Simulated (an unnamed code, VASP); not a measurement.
# BeTe: VASP beside the unnamed code, part 2 of 2

Aim: how closely do two programs agree when they are given the same cell, functional and k mesh? The cell is taken from a series of VASP runs on this material, whose earlier steps may have relaxed, scaled or displaced it; both programs get it as it stands.

VASP 6.6.1 and the unnamed code.

So far. Step 3 (VASP: band structure, PBE): The run ends at a pressure of 0.21 GPa.

### 5. VASP: band structure, r2SCAN

Level of this step: r2SCAN; plane waves and PAW (Te, Be) (VASP).

The same path points are solved in both programs, so levels can be compared one by one.

Contents of INCAR:

```
SYSTEM = BeTe
PREC = Accurate
ENCUT = 350
EDIFF = 1E-06
NELM = 100
ISMEAR = 0
SIGMA = 0.03
LREAL = .FALSE.
ALGO = Normal
METAGGA = R2SCAN
LASPH = .TRUE.
NBANDS = 16
LORBIT = 11
LWAVE = .FALSE.
LCHARG = .FALSE.
KPAR = 4
```

Contents of POSCAR:

```
BeTe
1.0
    0.0000000000      2.8314587876      2.8314587876
    2.8314587876      0.0000000000      2.8314587876
    2.8314587876      2.8314587876      0.0000000000
Te Be
1 1
Direct
    0.2500000000      0.2500000000      0.2500000000
    0.0000000000      0.0000000000      0.0000000000
```

Contents of KPOINTS:

```
Automatic mesh
0
Gamma
6 6 6
0 0 0
```

Contents of KPOINTS_OPT:

```
Line mode
10
Line-mode
Reciprocal
  0.00000000   0.00000000   0.00000000 GAMMA
  0.50000000   0.00000000   0.50000000 X

  0.50000000   0.00000000   0.50000000 X
  0.50000000   0.25000000   0.75000000 W

  0.50000000   0.25000000   0.75000000 W
  0.37500000   0.37500000   0.75000000 K

  0.37500000   0.37500000   0.75000000 K
  0.00000000   0.00000000   0.00000000 GAMMA

  0.00000000   0.00000000   0.00000000 GAMMA
  0.50000000   0.50000000   0.50000000 L

  0.50000000   0.50000000   0.50000000 L
  0.62500000   0.25000000   0.62500000 U

  0.62500000   0.25000000   0.62500000 U
  0.50000000   0.25000000   0.75000000 W

  0.50000000   0.25000000   0.75000000 W
  0.50000000   0.50000000   0.50000000 L

  0.50000000   0.50000000   0.50000000 L
  0.37500000   0.37500000   0.75000000 K

  0.62500000   0.25000000   0.62500000 U
  0.50000000   0.00000000   0.50000000 X
```

Potentials, in the order of the species: Te and Be (PBE family, release 64).

The run is started by

```console
$ mpirun -np 4 vasp_std
```

Numbers of over 12 decimals in the logs are rounded to 6 here.

Log:

```text
[banner, memory and clock lines left out]
running    4 mpi-ranks, on    1 nodes
[...]
|                                                                             |
|               ----> ADVICE to this user running VASP <----                  |
|                                                                             |
|     You enforced a specific xc type in the INCAR file but a different       |
|     [... a line on the potential file left out ...]
|     I HOPE YOU KNOW WHAT YOU ARE DOING!                                     |
|                                                                             |

 LDA part: xc-table for (None), standard interpolation
 POSCAR, INCAR and KPOINTS ok, starting setup
[...]
entering main loop
       N       E                     dE             d eps       ncg     rms          rms(c)
DAV:   1    -0.921555303458E+01   -0.92156E+01   -0.25209E+03   512   0.302E+02
DAV:   2    -0.309682676592E+02   -0.21753E+02   -0.20937E+02   720   0.688E+01
[...]
DAV:  10    -0.306773870729E+02   -0.72716E-04   -0.12795E-04   640   0.488E-02    0.163E-02
DAV:  11    -0.306773879563E+02   -0.88341E-06   -0.59867E-06   696   0.124E-02
   1 F= -.30677388E+02 E0= -.30677388E+02  d E =-.564228E-18
 Start KPOINTS_OPT (optional k-point list driver)
k-point batch [1-16\100]
       N       E                     dE             ncg
DAV:   1     0.354315883656E+03   -0.21098E+04      512
DAV:   2     0.993811985660E+01   -0.34438E+03      688
DAV:   3    -0.293662195177E+01   -0.12875E+02      656
DAV:   4    -0.307520212054E+01   -0.13858E+00      704
DAV:   5    -0.307776427125E+01   -0.25622E-02      648
DAV:   6    -0.307783250587E+01   -0.68235E-04      712
DAV:   7    -0.307783457683E+01   -0.20710E-05      680
DAV:   8    -0.307783463100E+01   -0.54178E-07      576
[...]
k-point batch [97-100\100]
       N       E                     dE             ncg
DAV:   1     0.287493633830E+04   -0.90970E+03      128
DAV:   2     0.278938303447E+04   -0.85553E+02      192
DAV:   3     0.278672836432E+04   -0.26547E+01      160
DAV:   4     0.278669689310E+04   -0.31471E-01      168
DAV:   5     0.278669612137E+04   -0.77173E-03      176
DAV:   6     0.278669609771E+04   -0.23663E-04      176
DAV:   7     0.278669609690E+04   -0.81113E-06      160
```

Hardware: 4 MPI ranks of AMD EPYC 7R43 (Zen 3), shared host.

Parts of OUTCAR (step 5):

```text
  Total        0.0056021      0.0056021      0.0056021      0.0000000      0.0000000     -0.0000000
  in kB        0.1976980      0.1976980      0.1976980      0.0000000      0.0000000     -0.0000000
  external PRESSURE =       0.1976980 kB  Pullay stress =       0.0000000 kB

 POSITION                                       TOTAL-FORCE (eV/Angst)
 -----------------------------------------------------------------------------------
      1.41573      1.41573      1.41573         0.000000      0.000000      0.000000
      0.00000      0.00000      0.00000        -0.000000     -0.000000     -0.000000
 -----------------------------------------------------------------------------------
    total drift:                                0.000000      0.000000     -0.000000

  FREE ENERGIE OF THE ION-ELECTRON SYSTEM (eV)
  ---------------------------------------------------
  free  energy   TOTEN  =       -30.6773879563 eV

  energy  without entropy=      -30.6773879563  energy(sigma->0) =      -30.67738796

[... 2 parts as in an earlier step ...]

[... 1 further part left out ...]
[key lines of the parts left out:]
E-fermi :   4.9295
```

The run ends at a pressure of 0.02 GPa.

### 6. The unnamed code: band structure, r2SCAN

The same cell, functional, mesh and smearing now go to the unnamed code, which takes its cutoff from its data sets.

The cell is taken from a series of VASP runs on this material, whose earlier steps may have relaxed, scaled or displaced it; both programs get it as it stands.

Contents of input.yaml:

```yaml
crystal:
  lattice:
    - [0.0, 2.8314587876, 2.8314587876]
    - [2.8314587876, 0.0, 2.8314587876]
    - [2.8314587876, 2.8314587876, 0.0]
  atoms:
    - { symbol: Te, position: [0.25, 0.25, 0.25] }
    - { symbol: Be, position: [0.0, 0.0, 0.0] }
hamiltonian:
  xc: r2scan
  pseudopotentials: { kind: paw }
kpoints:
  mp_grid: { grid: [6, 6, 6] }
  band_path:
    path:
      - [0.0, 0.0, 0.0]
      - [0.16667, 0.0, 0.16667]
      - [0.33333, 0.0, 0.33333]
      - [0.5, 0.0, 0.5]
      - [0.5, 0.08333, 0.58333]
      - [0.5, 0.19444, 0.69444]
      - [0.5, 0.25, 0.75]
      - [0.45833, 0.29167, 0.75]
      - [0.40278, 0.34722, 0.75]
      - [0.375, 0.375, 0.75]
      - [0.20833, 0.20833, 0.41667]
      - [0.08333, 0.08333, 0.16667]
      - [0.0, 0.0, 0.0]
      - [0.22222, 0.22222, 0.22222]
      - [0.38889, 0.38889, 0.38889]
      - [0.51389, 0.47222, 0.51389]
      - [0.55556, 0.38889, 0.55556]
      - [0.61111, 0.27778, 0.61111]
      - [0.61111, 0.25, 0.63889]
      - [0.56944, 0.25, 0.68056]
      - [0.51389, 0.25, 0.73611]
      - [0.5, 0.27778, 0.72222]
      - [0.5, 0.38889, 0.61111]
      - [0.5, 0.47222, 0.52778]
      - [0.48611, 0.48611, 0.52778]
      - [0.43056, 0.43056, 0.63889]
      - [0.38889, 0.38889, 0.72222]
      - [0.59722, 0.19444, 0.59722]
      - [0.55556, 0.11111, 0.55556]
      - [0.5, 0.0, 0.5]
    npoints: 1
scf:
  occupations: { method: gaussian, width: 0.03 }
  n_extra_bands: 7
output:
  forces: true
  stress: true
  eigenvalues: true
```

The run is started by

```console
$ dft run input.yaml --threads 2 --pin off --max-ram 4608MiB --backend cpu --events-out ev --progress --plain --runs-dir out
```

Log:

```text
[...]
Crystal: 2 atoms, lattice volume = 45.401 Å³
Basis set: ecut = 500 eV, 1139 PW (Γ), exchange–correlation on 120×120×120 points (64 copies of the dense FFT grid, shifted against one another)
Bands: 16, of which v1, the nominal top of the filled ones, is band 9 counted from 1 (8 counted from 0)
Symmetry: 24 space group operations
[...]
k-point 0: bands = [... 5 lower, -5.6481, 7.0283, 7.0283, 7.0283, 11.0708, 11.0708, 11.0708, 11.3952, ... 3 higher]
  k-point 1: bands = [... 5 lower, -5.3789, 5.0331, 6.6531, 6.6531, 10.9591, 11.6246, 11.6246, 13.3338, ... 3 higher]
  k-point 2: bands = [... 5 lower, -4.7060, 2.5008, 6.1051, 6.1051, 10.6519, 12.0992, 12.0992, 15.4557, ... 3 higher]
  k-point 15: bands = [... 5 lower, -3.7078, 2.1167, 3.6050, 3.9284, 11.1791, 11.7225, 14.9853, 15.2292, ... 3 higher]
[key lines of the parts left out:]
SCF converged after 6 iterations
Free energy (F): -7089.084329 eV
Fermi energy:    8.219085 eV
P = ⅓ Tr σ = -0.1420 GPa (-1.420 kbar)
```

The job ended after 1.3 s (2 threads of Intel Xeon 6975P-C (Granite Rapids), shared host; peak memory 0.47 GiB; 2.3 s of CPU time).

### 7. Side by side

What differs besides the data sets and the points named for the pairs above, as far as they apply: VASP keeps PBE cores, the unnamed code makes them for the functional; the cutoff is 500 eV in the unnamed code and 350 eV in VASP. Total energies have different zeros and are not compared.

Compared:

```tsv
quantity	unnamed code	VASP	difference
pressure (GPa)	-0.14	0.02	-0.16
gap over the path points (eV)	2.382	2.374	+0.008
```

Levels at points of the path, from each program's valence-band top (eV; 3 filled, then empty):

```tsv
k (reciprocal lattice)	unnamed code	VASP
0.000 0.000 0.000	0.00 0.00 0.00 4.04 4.04 4.04	0.00 0.00 0.00 4.03 4.03 4.03
0.167 0.000 0.167	-1.69 -1.01 -1.01 3.44 5.52 5.62	-1.69 -1.01 -1.01 3.43 5.52 5.61
0.333 0.000 0.333	-4.07 -2.23 -2.23 2.66 3.90 8.43	-4.07 -2.23 -2.23 2.65 3.89 8.40
0.500 0.000 0.500	-5.25 -2.68 -2.68 2.38 3.02 10.50	-5.25 -2.68 -2.68 2.37 3.01 10.46
0.500 0.083 0.583	-5.16 -2.92 -2.83 2.88 3.49 9.79	-5.16 -2.92 -2.84 2.87 3.48 9.77
0.500 0.194 0.694	-4.82 -3.58 -3.16 4.69 5.20 7.29	-4.82 -3.58 -3.17 4.68 5.18 7.28
0.500 0.250 0.750	-4.72 -3.73 -3.22 5.68 6.11 6.19	-4.72 -3.74 -3.23 5.66 6.08 6.18
0.458 0.292 0.750	-4.78 -3.78 -2.97 4.60 5.92 6.96	-4.78 -3.78 -2.98 4.59 5.90 6.95
0.403 0.347 0.750	-4.88 -3.89 -2.37 3.30 5.76 8.19	-4.88 -3.90 -2.37 3.29 5.75 8.17
0.375 0.375 0.750	-4.89 -3.91 -2.26 3.10 5.74 8.52	-4.89 -3.92 -2.26 3.10 5.73 8.49
```

Among the levels compared at these points, filled levels agree within 7 meV and empty ones within 37 meV.

### 8. VASP: band structure, LDA, spin-orbit coupling

The same path points are solved in both programs, so levels can be compared one by one.

INCAR, as its differences from that of step 5:

```diff
@@ -9,5 +9,9 @@
 ALGO = Normal
-METAGGA = R2SCAN
+GGA = CA
+LNONCOLLINEAR = .TRUE.
+MAGMOM = 0 0 0 0 0 0
+NBANDS = 20
+GGA_COMPAT = .FALSE.
 LASPH = .TRUE.
-NBANDS = 16
+LSORBIT = .TRUE.
 LORBIT = 11
```

POSCAR is that of step 5.

KPOINTS is that of step 5.

KPOINTS_OPT is that of step 5.

Potentials, in the order of the species: Te and Be (LDA family, release 64).

The run is started by

```console
$ mpirun -np 4 vasp_ncl
```

Log:

```text
[banner, memory and clock lines left out]
running    4 mpi-ranks, on    1 nodes
[...]
LDA part: xc-table for (Slater(with rela. corr.)+CA(PZ))
 , standard interpolation
 POSCAR, INCAR and KPOINTS ok, starting setup
[...]
entering main loop
       N       E                     dE             d eps       ncg     rms          rms(c)
DAV:   1     0.168786761912E+02    0.16879E+02   -0.22461E+03   880   0.474E+02
DAV:   2    -0.753420480459E+01   -0.24413E+02   -0.22747E+02  1204   0.937E+01
DAV:   3    -0.892918843026E+01   -0.13950E+01   -0.13834E+01  1116   0.222E+01
DAV:   4    -0.895243148789E+01   -0.23243E-01   -0.23240E-01  1168   0.326E+00
[...]
DAV:  10    -0.878607499846E+01   -0.26697E-04   -0.71321E-05   996   0.580E-02    0.145E-02
DAV:  11    -0.878607621767E+01   -0.12192E-05   -0.79002E-06  1048   0.172E-02    0.575E-03
DAV:  12    -0.878607609472E+01    0.12295E-06   -0.28498E-07   748   0.367E-03
   1 F= -.87860761E+01 E0= -.87860761E+01  d E =-.102334E-10  mag=    -0.0000    -0.0000    -0.0000
 Start KPOINTS_OPT (optional k-point list driver)
k-point batch [1-22\100]
       N       E                     dE             ncg
DAV:   1     0.535785306545E+03   -0.33037E+04      880
DAV:   2     0.155342451882E+02   -0.52025E+03     1188
DAV:   3    -0.124870225718E+02   -0.28021E+02     1136
DAV:   4    -0.129604406806E+02   -0.47342E+00     1212
DAV:   5    -0.129663707604E+02   -0.59301E-02     1076
DAV:   6    -0.129666172071E+02   -0.24645E-03     1244
DAV:   7    -0.129666235477E+02   -0.63406E-05      964
DAV:   8    -0.129666238537E+02   -0.30591E-06      824
[...]
k-point batch [89-100\100]
       N       E                     dE             ncg
DAV:   1     0.225736732815E+04   -0.25200E+04      480
DAV:   2     0.197051438136E+04   -0.28685E+03      648
DAV:   3     0.195570140072E+04   -0.14813E+02      656
DAV:   4     0.195544736342E+04   -0.25404E+00      660
DAV:   5     0.195544506070E+04   -0.23027E-02      636
DAV:   6     0.195544496508E+04   -0.95623E-04      672
DAV:   7     0.195544496359E+04   -0.14907E-05      564
DAV:   8     0.195544496351E+04   -0.77896E-07      440
```

Hardware: 4 MPI ranks of AMD EPYC 7R43 (Zen 3), shared host.

Parts of OUTCAR (step 8):

```text
  Total       -0.8470929     -0.8470929     -0.8470929     -0.0000000     -0.0000000     -0.0000000
  in kB      -29.8937846    -29.8937846    -29.8937846     -0.0000000     -0.0000000     -0.0000000
  external PRESSURE =     -29.8937846 kB  Pullay stress =       0.0000000 kB

 POSITION                                       TOTAL-FORCE (eV/Angst)
 -----------------------------------------------------------------------------------
      1.41573      1.41573      1.41573         0.000000      0.000000      0.000000
      0.00000      0.00000      0.00000        -0.000000     -0.000000     -0.000000
 -----------------------------------------------------------------------------------
    total drift:                                0.000000      0.000000      0.000000

  FREE ENERGIE OF THE ION-ELECTRON SYSTEM (eV)
  ---------------------------------------------------
  free  energy   TOTEN  =        -8.7860760947 eV

  energy  without entropy=       -8.7860760947  energy(sigma->0) =       -8.78607609

 magnetization (x)
# of ion       s       p       d       tot
------------------------------------------
    1       -0.000   0.000   0.000   0.000
    2       -0.000   0.000   0.000  -0.000
--------------------------------------------------
tot         -0.000   0.000   0.000  -0.000

 magnetization (y)
# of ion       s       p       d       tot
------------------------------------------
    1        0.000   0.000   0.000   0.000
    2       -0.000   0.000   0.000  -0.000
--------------------------------------------------
tot         -0.000   0.000   0.000  -0.000

 magnetization (z)
# of ion       s       p       d       tot
------------------------------------------
    1       -0.000   0.000   0.000   0.000
    2        0.000   0.000   0.000   0.000
--------------------------------------------------
tot          0.000   0.000   0.000   0.000

[... 1 part as in an earlier step ...]

[... 2 further parts left out ...]
[key lines of the parts left out:]
E-fermi :   5.1809
```

The run ends at a pressure of -2.99 GPa.

### 9. The unnamed code: band structure, LDA, spin-orbit coupling

The same cell, functional (in two slightly different forms), mesh and smearing now go to the unnamed code, which takes its cutoff from its data sets.

The cell is taken from a series of VASP runs on this material, whose earlier steps may have relaxed, scaled or displaced it; both programs get it as it stands.

input.yaml, as its differences from that of step 6:

```diff
@@ -9,4 +9,7 @@
 hamiltonian:
-  xc: r2scan
-  pseudopotentials: { kind: paw }
+  xc: lda
+  pseudopotentials: { kind: paw_fr }
+magnetization:
+  noncollinear: true
+  spin_orbit: true
 kpoints:
@@ -48,3 +51,3 @@
   occupations: { method: gaussian, width: 0.03 }
-  n_extra_bands: 7
+  n_extra_bands: 14
 output:
@@ -53 +56,5 @@
   eigenvalues: true
+  write_density: true
+  write_potential: true
+  elf: true
+  volumetric_format: npy
```

The run is started by

```console
$ dft run input.yaml --threads 2 --pin off --max-ram 4608MiB --backend cpu --events-out ev --progress --plain --runs-dir out
```

Log:

```text
[...]
non-collinear run that drives no moment, with spin-orbit: no starting moment large enough to seed its density (crystal.atoms[].spin), no starting occupations that ask for one, no magnetisation constraint and no magnetic field, so the semilocal B_xc is pinned to zero
Crystal: 2 atoms, lattice volume = 45.401 Å³
Basis set: ecut = 420 eV, 893 PW (Γ)
[...]
k-point 1: bands = [... 14 lower, 6.3295, 6.3295, 6.8384, 6.8398, 10.3213, 10.3213, 11.0315, 11.0315, ... 10 higher]
  k-point 2: bands = [... 14 lower, 5.7665, 5.7665, 6.2909, 6.2923, 10.0487, 10.0487, 11.4958, 11.4958, ... 10 higher]
  k-point 15: bands = [... 14 lower, 3.4148, 3.6968, 3.9710, 4.0165, 10.5638, 10.5720, 11.1645, 11.2493, ... 10 higher]
[key lines of the parts left out:]
SCF converged after 7 iterations
Magnetization: |M| = 0.0000 μB,  M = (+0.0000, +0.0000, +0.0000) μB
Free energy (F): -6918.707728 eV
Fermi energy:    8.042116 eV
P = ⅓ Tr σ = -3.2284 GPa (-32.284 kbar)
```

The job ended after 2.7 s (2 threads; peak memory 0.45 GiB; 5.1 s of CPU time).

### 10. Comparison

What differs besides the data sets and the points named for the pairs above, as far as they apply: spin-orbit coupling enters by fully relativistic files in the unnamed code and inside the spheres in VASP; the two LDA forms differ slightly; the data sets hold 18 valence electrons in the unnamed code (fully relativistic PAW (standard-fr) files) and 8 in VASP; VASP's log shows a relativistic correction to its local exchange, the unnamed code's none. Total energies have different zeros and are not compared.

Compared:

```tsv
quantity	unnamed code	VASP	difference
pressure (GPa)	-3.23	-2.99	-0.24
gap over the path points (eV)	1.622	1.607	+0.015
```

Levels at points of the path, from each program's valence-band top (eV; 6 filled, then empty):

```tsv
k (reciprocal lattice)	unnamed code	VASP
0.000 0.000 0.000	-0.97 -0.97 0.00 0.00 0.00 0.00 3.28 3.28 3.29 3.29 3.35 3.35	-0.93 -0.93 0.00 0.00 0.00 0.00 3.27 3.27 3.31 3.31 3.32 3.32
0.167 0.000 0.167	-2.19 -2.19 -1.38 -1.38 -1.04 -1.04 2.72 2.72 4.50 4.50 4.78 4.78	-2.16 -2.16 -1.38 -1.38 -1.04 -1.04 2.70 2.70 4.51 4.51 4.76 4.76
0.333 0.000 0.333	-4.27 -4.27 -2.64 -2.64 -2.24 -2.24 1.95 1.95 3.18 3.18 7.23 7.23	-4.26 -4.26 -2.64 -2.64 -2.25 -2.25 1.93 1.93 3.15 3.15 7.20 7.20
0.500 0.000 0.500	-5.32 -5.32 -3.08 -3.08 -2.68 -2.68 1.62 1.62 2.40 2.40 9.02 9.02	-5.33 -5.33 -3.08 -3.08 -2.69 -2.69 1.61 1.61 2.37 2.37 9.01 9.01
0.500 0.083 0.583	-5.26 -5.20 -3.33 -3.21 -2.89 -2.88 2.10 2.11 2.81 2.87 8.37 8.52	-5.27 -5.21 -3.32 -3.21 -2.90 -2.89 2.09 2.09 2.78 2.84 8.36 8.51
0.500 0.194 0.694	-5.01 -4.79 -3.99 -3.64 -3.35 -3.29 3.85 3.86 4.40 4.49 6.22 6.27	-5.01 -4.79 -3.98 -3.65 -3.35 -3.30 3.83 3.84 4.36 4.44 6.21 6.26
0.500 0.250 0.750	-4.95 -4.61 -4.21 -3.74 -3.42 -3.36 4.84 4.88 5.15 5.16 5.22 5.24	-4.95 -4.62 -4.20 -3.75 -3.42 -3.37 4.83 4.86 5.13 5.15 5.17 5.19
0.458 0.292 0.750	-4.99 -4.71 -4.19 -3.81 -3.19 -3.11 3.77 3.85 5.03 5.13 5.92 5.98	-4.99 -4.72 -4.19 -3.83 -3.20 -3.12 3.75 3.82 5.00 5.09 5.90 5.97
0.403 0.347 0.750	-5.07 -4.84 -4.25 -3.95 -2.59 -2.54 2.55 2.59 4.88 4.99 7.06 7.17	-5.07 -4.85 -4.25 -3.96 -2.59 -2.55 2.53 2.57 4.85 4.95 7.04 7.15
0.375 0.375 0.750	-5.08 -4.86 -4.26 -3.97 -2.47 -2.45 2.37 2.39 4.86 4.97 7.37 7.45	-5.08 -4.87 -4.26 -3.98 -2.47 -2.45 2.35 2.37 4.83 4.93 7.34 7.43
```

Among the levels compared at these points, filled levels agree within 39 meV and empty ones within 50 meV.

### 11. Summary of results

| Property | Result |
| --- | --- |
| difference in gap over the path points (band structure, PBE) | 0.015 eV |
| difference in gap over the path points (band structure, r2SCAN) | 0.0077 eV |
| difference in gap over the path points (band structure, LDA, spin-orbit coupling) | 0.015 eV |

What this shows: The difference in gap over the path points is 0.015 eV (band structure, LDA, spin-orbit coupling), within the 0.08 eV picked in this series as the mark of a large difference. 2 further runs of this series are not shown here. How closely two codes agree says nothing of how well the functional describes the real material.

[Lines on the potential files, build, host, timing and source positions are cut from VASP's logs without a mark.]

[Logs are printed without paths, hosts, clocks, repeated set-up lines and the standing remarks that a program may print on its own settings, such as how far it seeks lower states.]

[Hosts, paths, dates, database ids (printed as entryN), source tags and the programs' standing remarks are cut or masked in the printed files.]
